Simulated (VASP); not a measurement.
# Si (Ia-3) in VASP: further runs

The runs below take Si through single point, relaxation of cell and atoms, with PBE.

Everything below comes from runs of VASP 6.6.1. Logs are shortened: lines on timing, memory, paths and dates and some standing lists are left out, and cuts for length are marked.

**1. The cell of the first run**

Symmetry: Ia-3, No. 206, cubic system. Conventional cell: a = 6.659 Å, b = 6.659 Å, c = 6.659 Å, α = 90.00°, β = 90.00°, γ = 90.00°. Si (site symmetry 3) has 4 Si at 2.34 to 2.40 Å within 3.1 Å.

**2. Single point, PBE**

The input, INCAR:

```
  PREC = Accurate
  ENCUT = 520
  EDIFF = 1E-6
  ISMEAR = -1
  SIGMA = 0.05
  LREAL = False
  LASPH = True
  NELM = 100
  ALGO = Normal
  ISIF = 2
  LWAVE = False
  LCHARG = True
  GGA = PE
  LELF = True
  LVHAR = True
  NBANDS = 26
```

The input, KPOINTS:

```
Automatic mesh
0
Gamma
  4 4 4
```

The input, POSCAR:

```
Si
1.0
   -3.3293032980      3.3293032980      3.3293032980
    3.3293032980     -3.3293032980      3.3293032980
    3.3293032980      3.3293032980     -3.3293032980
Si
8
Direct
    0.2029388024      0.2029388024      0.2029388024
    0.5000000000      0.0000000000      0.2970611976
    0.2970611976      0.5000000000      0.0000000000
    0.0000000000      0.2970611976      0.5000000000
    0.7970611976      0.7970611976      0.7970611976
    0.5000000000      0.0000000000      0.7029388024
    0.7029388024      0.5000000000      0.0000000000
    0.0000000000      0.7029388024      0.5000000000
```

Potentials or basis: VASP PAW PBE potentials, release 64 (Si).

On the command line:

```
> cat potpaw_PBE.64/Si/POTCAR > POTCAR
> mpirun -np 1 vasp_std > vasp.out
```

OUTCAR:

```text
PREC = Accurate
   ENCUT = 520
   EDIFF = 1E-6
   ISMEAR = -1
   LREAL = False
   LASPH = True
   NELM = 100
   ISIF = 2
   GGA = PE

 ion  position               nearest neighbor table
   1  0.203  0.203  0.203-   5 2.34   4 2.40   2 2.40   3 2.40
   2  0.500  0.000  0.297-   6 2.34   4 2.40   1 2.40   3 2.40
   3  0.297  0.500  0.000-   7 2.34   2 2.40   4 2.40   1 2.40
   4  0.000  0.297  0.500-   8 2.34   3 2.40   1 2.40   2 2.40
   5  0.797  0.797  0.797-   1 2.34   6 2.40   8 2.40   7 2.40
   6  0.500  0.000  0.703-   2 2.34   5 2.40   7 2.40   8 2.40
   7  0.703  0.500  0.000-   3 2.34   8 2.40   6 2.40   5 2.40
   8  0.000  0.703  0.500-   4 2.34   5 2.40   6 2.40   7 2.40

  LATTYP: Found a body centered cubic cell.
 ALAT       =     6.6586065960

  Lattice vectors:

 A1 = (  -3.3293032980,   3.3293032980,   3.3293032980)
 A2 = (   3.3293032980,  -3.3293032980,   3.3293032980)
 A3 = (   3.3293032980,   3.3293032980,  -3.3293032980)

Analysis of symmetry for initial positions (statically):
=====================================================================
 Subroutine PRICEL returns:
 Original cell was already a primitive cell.

 Routine SETGRP: Setting up the symmetry group for a
 body centered cubic supercell.

 Subroutine GETGRP returns: Found 24 space group operations
 (whereof  6 operations were pure point group operations)
 out of a pool of 48 trial point group operations.

The static configuration has the point symmetry S_6 .
 The point group associated with its full space group is T_h .

Analysis of symmetry for dynamics (positions and initial velocities):
=====================================================================
 Subroutine PRICEL returns:
 Original cell was already a primitive cell.

 Routine SETGRP: Setting up the symmetry group for a
 body centered cubic supercell.

 Subroutine GETGRP returns: Found 24 space group operations
 (whereof  6 operations were pure point group operations)
 out of a pool of 48 trial point group operations.

The dynamic configuration has the point symmetry S_6 .
 The point group associated with its full space group is T_h .

 Subroutine INISYM returns: Found 24 space group operations
 (whereof  6 operations are pure point group operations),
 and found     1 'primitive' translations

----------------------------------------------------------------------------------------

                                     Primitive cell

  volume of cell :     147.6115

  direct lattice vectors                    reciprocal lattice vectors
    -3.329303298  3.329303298  3.329303298     0.000000000  0.150181571  0.150181571
     3.329303298 -3.329303298  3.329303298     0.150181571  0.000000000  0.150181571
     3.329303298  3.329303298 -3.329303298     0.150181571  0.150181571  0.000000000

  length of vectors
     5.766522466  5.766522466  5.766522466     0.212388815  0.212388815  0.212388815

  position of ions in fractional coordinates (direct lattice)
     0.202938802  0.202938802  0.202938802
     0.500000000  0.000000000  0.297061198
     0.297061198  0.500000000  0.000000000
     0.000000000  0.297061198  0.500000000
     0.797061198  0.797061198  0.797061198
     0.500000000  0.000000000  0.702938802
     0.702938802  0.500000000  0.000000000
     0.000000000  0.702938802  0.500000000

  ion indices of the primitive-cell ions
   primitive index   ion index
                 1           1
                 2           2
                 3           3
                 4           4
                 5           5
                 6           6
                 7           7
                 8           8

----------------------------------------------------------------------------------------

 KPOINTS: Automatic mesh

Automatic generation of k-mesh.
 Grid dimensions read from file:
 generate k-points for:    4    4    4

 Generating k-lattice:

  Cartesian coordinates                     Fractional coordinates (reciprocal lattice)
     0.000000000  0.037545393  0.037545393     0.250000000  0.000000000  0.000000000
     0.037545393  0.000000000  0.037545393     0.000000000  0.250000000  0.000000000
     0.037545393  0.037545393  0.000000000     0.000000000  0.000000000  0.250000000

  Length of vectors
     0.053097204  0.053097204  0.053097204

  Shift w.r.t. Gamma in fractional coordinates (k-lattice)
     0.000000000  0.000000000  0.000000000

 Subroutine IBZKPT returns following result:
 ===========================================

 Found      8 irreducible k-points:

 Following reciprocal coordinates:
            Coordinates               Weight
  0.000000  0.000000  0.000000      1.000000
  0.250000  0.000000  0.000000     12.000000
  0.500000  0.000000  0.000000      6.000000
  0.250000  0.250000  0.000000     24.000000
  0.250000  0.250000  0.250000      2.000000
 -0.250000  0.250000  0.250000      6.000000
  0.500000  0.500000  0.250000     12.000000
  0.500000  0.500000  0.500000      1.000000
   k-points           NKPTS =      8   k-points in BZ     NKDIM =      8   number of bands    NBANDS=     26
   number of dos      NEDOS =    301   number of ions     NIONS =      8
   total plane-waves  NPLWV = 110592
   dimension x,y,z NGX =    48 NGY =   48 NGZ =   48
   dimension x,y,z NGXF=    96 NGYF=   96 NGZF=   96
   ions per type =               8
   NGX,Y,Z   is equivalent  to a cutoff of  13.84, 13.84, 13.84 a.u.
   NGXF,Y,Z  is equivalent  to a cutoff of  27.68, 27.68, 27.68 a.u.
 SYSTEM =  unknown system
   PREC   = accura    normal or accurate (medium, high low for compatibility)
   ISTART =      0    job   : 0-new  1-cont  2-samecut
   ICHARG =      2    charge: 1-file 2-atom 10-const
   ISPIN  =      1    spin polarized calculation?
   LNONCOLLINEAR =      F non collinear calculations
   LSORBIT =      F    spin-orbit coupling
   LASPH  =      T    aspherical Exc in radial PAW
   ENCUT  =  520.0 eV  38.22 Ry    6.18 a.u.  10.72 10.72 10.72*2*pi/ulx,y,z
   NELM   =    100;   NELMIN=  2; NELMDL= -5     # of ELM steps
   EDIFF  = 0.1E-05   stopping-criterion for ELM
   LREAL  =      F    real-space projection
   EDIFFG = 0.1E-04   stopping-criterion for IOM
   NSW    =      0    number of steps for IOM
   IBRION =     -1    ionic relax: 0-MD 1-quasi-New 2-CG
   NFREE  =      0    steps in history (QN), initial steepest desc. (CG)
   ISIF   =      2    stress and relaxation
   ISYM   =      2    0-nonsym 1-usesym 2-fastsym
   POTIM  = 0.5000    time-step for ionic-motion
   TEBEG  =    0.0;   TEEND  =   0.0 temperature during run
   PSTRESS=    0.0 pullay stress
   NELECT =      32.0000    total number of electrons
   NUPDOWN=      -1.0000    fix difference up-down
   EMIN   =  10.00;   EMAX   =-10.00  energy-range for DOS
[... 5 lines left out ...]
     AMIX     =   0.40;   BMIX     =  1.00
     AMIX_MAG =   1.60;   BMIX_MAG =  1.00
  volume/ion in A,a.u.               =      18.45       124.52
  Fermi-wavevector in a.u.,A,eV,Ry     =   0.983448  1.858448 13.159150  0.967170
  Thomas-Fermi vector in A             =   2.114607
   LORBIT       =      0    0 simple, 1 ext, 2 COOP (PROOUT), +10 PAW based schemes
   GGA     = PE    functional components
   LHFCALC =     F    Hartree Fock is set to
   AEXX    =    0.0000 exact exchange contribution
   IVDW    =     0    specifies the selected vdW correction
   LEPSILON=     F    determine dielectric tensor
   LRPA    =     F    only Hartree local field effects (RPA)
 non-spin polarized calculation
  energy-cutoff  :      520.00
  volume of cell :      147.61
 maximum number of plane-waves:      4028
 NGX is ok and might be reduce to    48
   NGX = 21   NGY = 21   NGZ = 21

 number of electron      32.0000000 magnetization

 Free energy of the ion-electron system (eV)
  ---------------------------------------------------
  ext. energy  EPLUGINS =         0.00000000
  ---------------------------------------------------
  free energy    TOTEN  =       -42.12814716 eV

  energy without entropy =      -42.11926036  energy(sigma->0) =      -42.12370376

 E-fermi :   7.1288     XC(G=0):  -9.9268

 val. band max:        6.5071054093   @ k =   0.5000   0.5000   0.2500
 cond. band min:       7.1666972508   @ k =   0.5000   0.5000   0.5000
 fundamental gap:      0.6595918416
 Fermi energy:         7.1287613961

 k-point     1 :       0.0000    0.0000    0.0000
  band No.  band energies     occupation
      1      -5.6162      2.00000
      2      -1.3108      2.00000
      3      -0.9546      2.00000
      4      -0.9546      2.00000
      5      -0.9546      2.00000
      6       0.5899      2.00000
[... 18 lines left out ...]
     25      12.3586      0.00000
     26      12.8504      0.00000

 k-point     2 :       0.2500    0.0000    0.0000
  band No.  band energies     occupation
      1      -5.2376      2.00000
      2      -2.4405      2.00000
      3      -1.6998      2.00000
      4      -1.5416      2.00000
      5      -0.5438      2.00000
      6       0.1570      2.00000
[... 18 lines left out ...]
     25      11.7613      0.00000
     26      12.0829      0.00000

 k-point     3 :       0.5000    0.0000    0.0000
  band No.  band energies     occupation
      1      -4.1287      2.00000
      2      -4.1287      2.00000
      3      -1.9296      2.00000
      4      -1.9296      2.00000
      5      -0.2884      2.00000
      6      -0.2884      2.00000
[... 108 lines left out ...]
 k-point     7 :       0.5000    0.5000    0.2500
  band No.  band energies     occupation
      1      -3.8018      2.00000
      2      -3.7993      2.00000
      3      -2.8703      2.00000
      4      -1.5801      2.00000
      5      -0.7525      2.00000
      6      -0.7181      2.00000
[... 18 lines left out ...]
     25      10.8136      0.00000
     26      11.0398      0.00000

 k-point     8 :       0.5000    0.5000    0.5000
  band No.  band energies     occupation
      1      -3.2222      2.00000
      2      -3.2222      2.00000
      3      -3.2222      2.00000
      4      -1.8132      2.00000
      5      -1.8132      2.00000
      6      -1.8132      2.00000
[... 18 lines left out ...]
     25      10.7075      0.00000
     26      10.7075      0.00000

------------------------ aborting loop because EDIFF is reached ----------------------------------------

  FORCE on cell =-STRESS in cart. coord.  units (eV):
  Direction    XX          YY          ZZ          XY          YZ          ZX
  --------------------------------------------------------------------------------------
  -------------------------------------------------------------------------------------
  Total       -0.0832301     -0.0832301     -0.0832301     -0.0000000      0.0000000      0.0000000
  in kB       -0.9033811     -0.9033811     -0.9033811     -0.0000000      0.0000000      0.0000000
  external PRESSURE =      -0.9033811 kB  Pullay stress =       0.0000000 kB

 VOLUME and BASIS-vectors are now :
 -----------------------------------------------------------------------------
  energy-cutoff  :      520.00
  volume of cell :      147.61
      direct lattice vectors                 reciprocal lattice vectors
    -3.329303298  3.329303298  3.329303298     0.000000000  0.150181571  0.150181571
     3.329303298 -3.329303298  3.329303298     0.150181571  0.000000000  0.150181571
     3.329303298  3.329303298 -3.329303298     0.150181571  0.150181571  0.000000000

 POSITION                                       TOTAL-FORCE (eV/Angst)
 -----------------------------------------------------------------------------------
      0.67564      0.67564      0.67564         0.007017      0.007017      0.007017
     -0.67564      2.65366      0.67564        -0.007017     -0.007017      0.007017
      0.67564     -0.67564      2.65366         0.007017     -0.007017     -0.007017
      2.65366      0.67564     -0.67564        -0.007017      0.007017     -0.007017
      2.65366      2.65366      2.65366        -0.007017     -0.007017     -0.007017
      0.67564      4.00495     -0.67564         0.007017      0.007017     -0.007017
     -0.67564      0.67564      4.00495        -0.007017      0.007017      0.007017
      4.00495     -0.67564      0.67564         0.007017     -0.007017      0.007017
 -----------------------------------------------------------------------------------
    total drift:                               -0.000000      0.000000     -0.000000

  FREE ENERGIE OF THE ION-ELECTRON SYSTEM (eV)
  ---------------------------------------------------
  free  energy   TOTEN  =       -42.1281471582 eV

  energy  without entropy=      -42.1192603647  energy(sigma->0) =      -42.12370376
```

Wall time 44 s (1 thread of Intel Xeon 6975P-C, shared host); peak memory 0.3 GiB.

What came out:

```
Free energy            : -42.1281 eV
Pressure               : -0.1 GPa
Largest force          : 0.012 eV/Å
Band gap on the k mesh : zero (filled and empty bands touch)
```

Forces in eV/Å, atoms in the order of the input:
```
Si   0.007  0.007  0.007
Si  -0.007 -0.007  0.007
Si   0.007 -0.007 -0.007
Si  -0.007  0.007 -0.007
Si  -0.007 -0.007 -0.007
Si   0.007  0.007 -0.007
Si  -0.007  0.007  0.007
Si   0.007 -0.007  0.007
```

Levels at points of the mesh, in eV from the Fermi level:
```tsv
k point	band 12	band 13	band 14	band 15	band 16	band 17	band 18	band 19	band 20	band 21
(0.00, 0.00, 0.00)	-4.15	-4.15	-1.57	-1.57	-0.97	1.56	1.56	1.56	3.55	3.55
(0.50, 0.00, 0.00)	-2.75	-2.26	-2.26	-1.43	-1.43	0.29	0.29	1.89	1.89	2.05
(0.50, 0.50, 0.50)	-2.69	-2.69	-0.70	0.04	0.04	0.04	2.62	2.75	2.75	2.75
```

Caveat: semilocal functionals underestimate gaps, so a narrow gap can read as zero.

**3. Single point, PBE**

The input, INCAR:

```
PREC     = Accurate       # precision mode
ENCUT    = 520            # plane-wave cutoff, eV
EDIFF    = 1E-7           # SCF threshold, eV
ISMEAR   = -1             # smearing method
SIGMA    = 0.05           # smearing width, eV
LREAL    = F              # projectors in reciprocal space
LASPH    = T              # aspherical terms in the spheres
NELM     = 60             # most SCF steps
ALGO     = Normal         # electronic algorithm
ISIF     = 2              # what is computed and relaxed
LWAVE    = F              # write WAVECAR
LCHARG   = F              # write CHGCAR
GGA      = PE             # functional
NBANDS   = 26             # bands
```

The input, KPOINTS:

```
regular mesh
0
Gamma
  6 6 6
```

POSCAR is that of step 2.

Potentials or basis: VASP PAW PBE potentials, release 64 (Si).

On the command line:

```
> cat potpaw_PBE.64/Si/POTCAR > POTCAR
> mpirun -np 1 vasp_std > vasp.out
```

OUTCAR:

```text
PREC = Accurate
   ENCUT = 520
   EDIFF = 1E-7
   ISMEAR = -1
   LREAL = F
   LASPH = T
   NELM = 60
   ISIF = 2
   GGA = PE

 ion  position               nearest neighbor table
   1  0.203  0.203  0.203-   5 2.34   4 2.40   2 2.40   3 2.40
   2  0.500  0.000  0.297-   6 2.34   4 2.40   1 2.40   3 2.40
   3  0.297  0.500  0.000-   7 2.34   2 2.40   4 2.40   1 2.40
   4  0.000  0.297  0.500-   8 2.34   3 2.40   1 2.40   2 2.40
   5  0.797  0.797  0.797-   1 2.34   6 2.40   8 2.40   7 2.40
   6  0.500  0.000  0.703-   2 2.34   5 2.40   7 2.40   8 2.40
[... 728 lines left out ...]
  Total       -0.0725475     -0.0725475     -0.0725475     -0.0000000      0.0000000      0.0000000
  in kB       -0.7874313     -0.7874313     -0.7874313     -0.0000000      0.0000000      0.0000000
  external PRESSURE =      -0.7874313 kB  Pullay stress =       0.0000000 kB

 VOLUME and BASIS-vectors are now :
 -----------------------------------------------------------------------------
  energy-cutoff  :      520.00
  volume of cell :      147.61
      direct lattice vectors                 reciprocal lattice vectors
    -3.329303298  3.329303298  3.329303298     0.000000000  0.150181571  0.150181571
     3.329303298 -3.329303298  3.329303298     0.150181571  0.000000000  0.150181571
     3.329303298  3.329303298 -3.329303298     0.150181571  0.150181571  0.000000000

 POSITION                                       TOTAL-FORCE (eV/Angst)
 -----------------------------------------------------------------------------------
      0.67564      0.67564      0.67564        -0.012618     -0.012618     -0.012618
     -0.67564      2.65366      0.67564         0.012618      0.012618     -0.012618
      0.67564     -0.67564      2.65366        -0.012618      0.012618      0.012618
      2.65366      0.67564     -0.67564         0.012618     -0.012618      0.012618
      2.65366      2.65366      2.65366         0.012618      0.012618      0.012618
      0.67564      4.00495     -0.67564        -0.012618     -0.012618      0.012618
     -0.67564      0.67564      4.00495         0.012618     -0.012618     -0.012618
      4.00495     -0.67564      0.67564        -0.012618      0.012618     -0.012618
 -----------------------------------------------------------------------------------
    total drift:                               -0.000000      0.000000     -0.000000

  FREE ENERGIE OF THE ION-ELECTRON SYSTEM (eV)
  ---------------------------------------------------
  free  energy   TOTEN  =       -42.1342156111 eV

  energy  without entropy=      -42.1294628236  energy(sigma->0) =      -42.13183922
```

OSZICAR:

```text
N       E                     dE             d eps       ncg     rms          rms(c)
DAV:   1     0.596491217177E+02    0.59649E+02   -0.12280E+04   936   0.103E+03
DAV:   2    -0.381531694194E+02   -0.97802E+02   -0.89877E+02  1144   0.147E+02
DAV:   3    -0.426963499413E+02   -0.45432E+01   -0.44717E+01  1248   0.286E+01
DAV:   4    -0.427601408552E+02   -0.63791E-01   -0.63565E-01  1182   0.431E+00
DAV:   5    -0.427613676916E+02   -0.12268E-02   -0.12253E-02  1238   0.531E-01    0.928E+00
DAV:   6    -0.422829737653E+02    0.47839E+00   -0.33569E-01  1182   0.247E+00    0.552E+00
DAV:   7    -0.421385007829E+02    0.14447E+00   -0.47706E-01  1176   0.286E+00    0.654E-01
DAV:   8    -0.421343169950E+02    0.41838E-02   -0.77379E-02  1102   0.132E+00    0.374E-01
DAV:   9    -0.421346847518E+02   -0.36776E-03   -0.38740E-03  1162   0.343E-01    0.187E-01
DAV:  10    -0.421342596053E+02    0.42515E-03   -0.68506E-04  1152   0.136E-01    0.618E-02
DAV:  11    -0.421342179611E+02    0.41644E-04   -0.38087E-04  1172   0.808E-02    0.323E-02
DAV:  12    -0.421342175827E+02    0.37841E-06   -0.43708E-05  1084   0.314E-02    0.237E-02
DAV:  13    -0.421342157044E+02    0.18783E-05   -0.25186E-06  1224   0.752E-03    0.482E-03
DAV:  14    -0.421342156111E+02    0.93286E-07   -0.85342E-07  1174   0.390E-03
   1 F= -.42134216E+02 E0= -.42131839E+02  d E =-.475279E-02
```

stdout:

```text
POSCAR found type information on POSCAR Si
 POSCAR found :  1 types and       8 ions
 scaLAPACK will be used
 LDA part: xc-table for (Slater+PW92), standard interpolation
 POSCAR, INCAR and KPOINTS ok, starting setup
 FFT: planning ... GRIDC
 FFT: planning ... GRID_SOFT
 FFT: planning ... GRID
 WAVECAR not read
 entering main loop
```

Wall time 97 s (1 thread of Intel Xeon 6975P-C, shared host); peak memory 0.31 GiB.

What came out:

```
Free energy            : -42.1342 eV
Pressure               : -0.1 GPa
Largest force          : 0.022 eV/Å
Band gap on the k mesh : zero (bands 16 and 17 overlap by 0.04 eV)
```

Forces on the atoms (eV/Å):
```
Si  -0.013 -0.013 -0.013
Si   0.013  0.013 -0.013
Si  -0.013  0.013  0.013
Si   0.013 -0.013  0.013
Si   0.013  0.013  0.013
Si  -0.013 -0.013  0.013
Si   0.013 -0.013 -0.013
Si  -0.013  0.013 -0.013
```

Caveat: semilocal functionals underestimate gaps, so a narrow gap can read as zero.

[end of part 1 of 2]
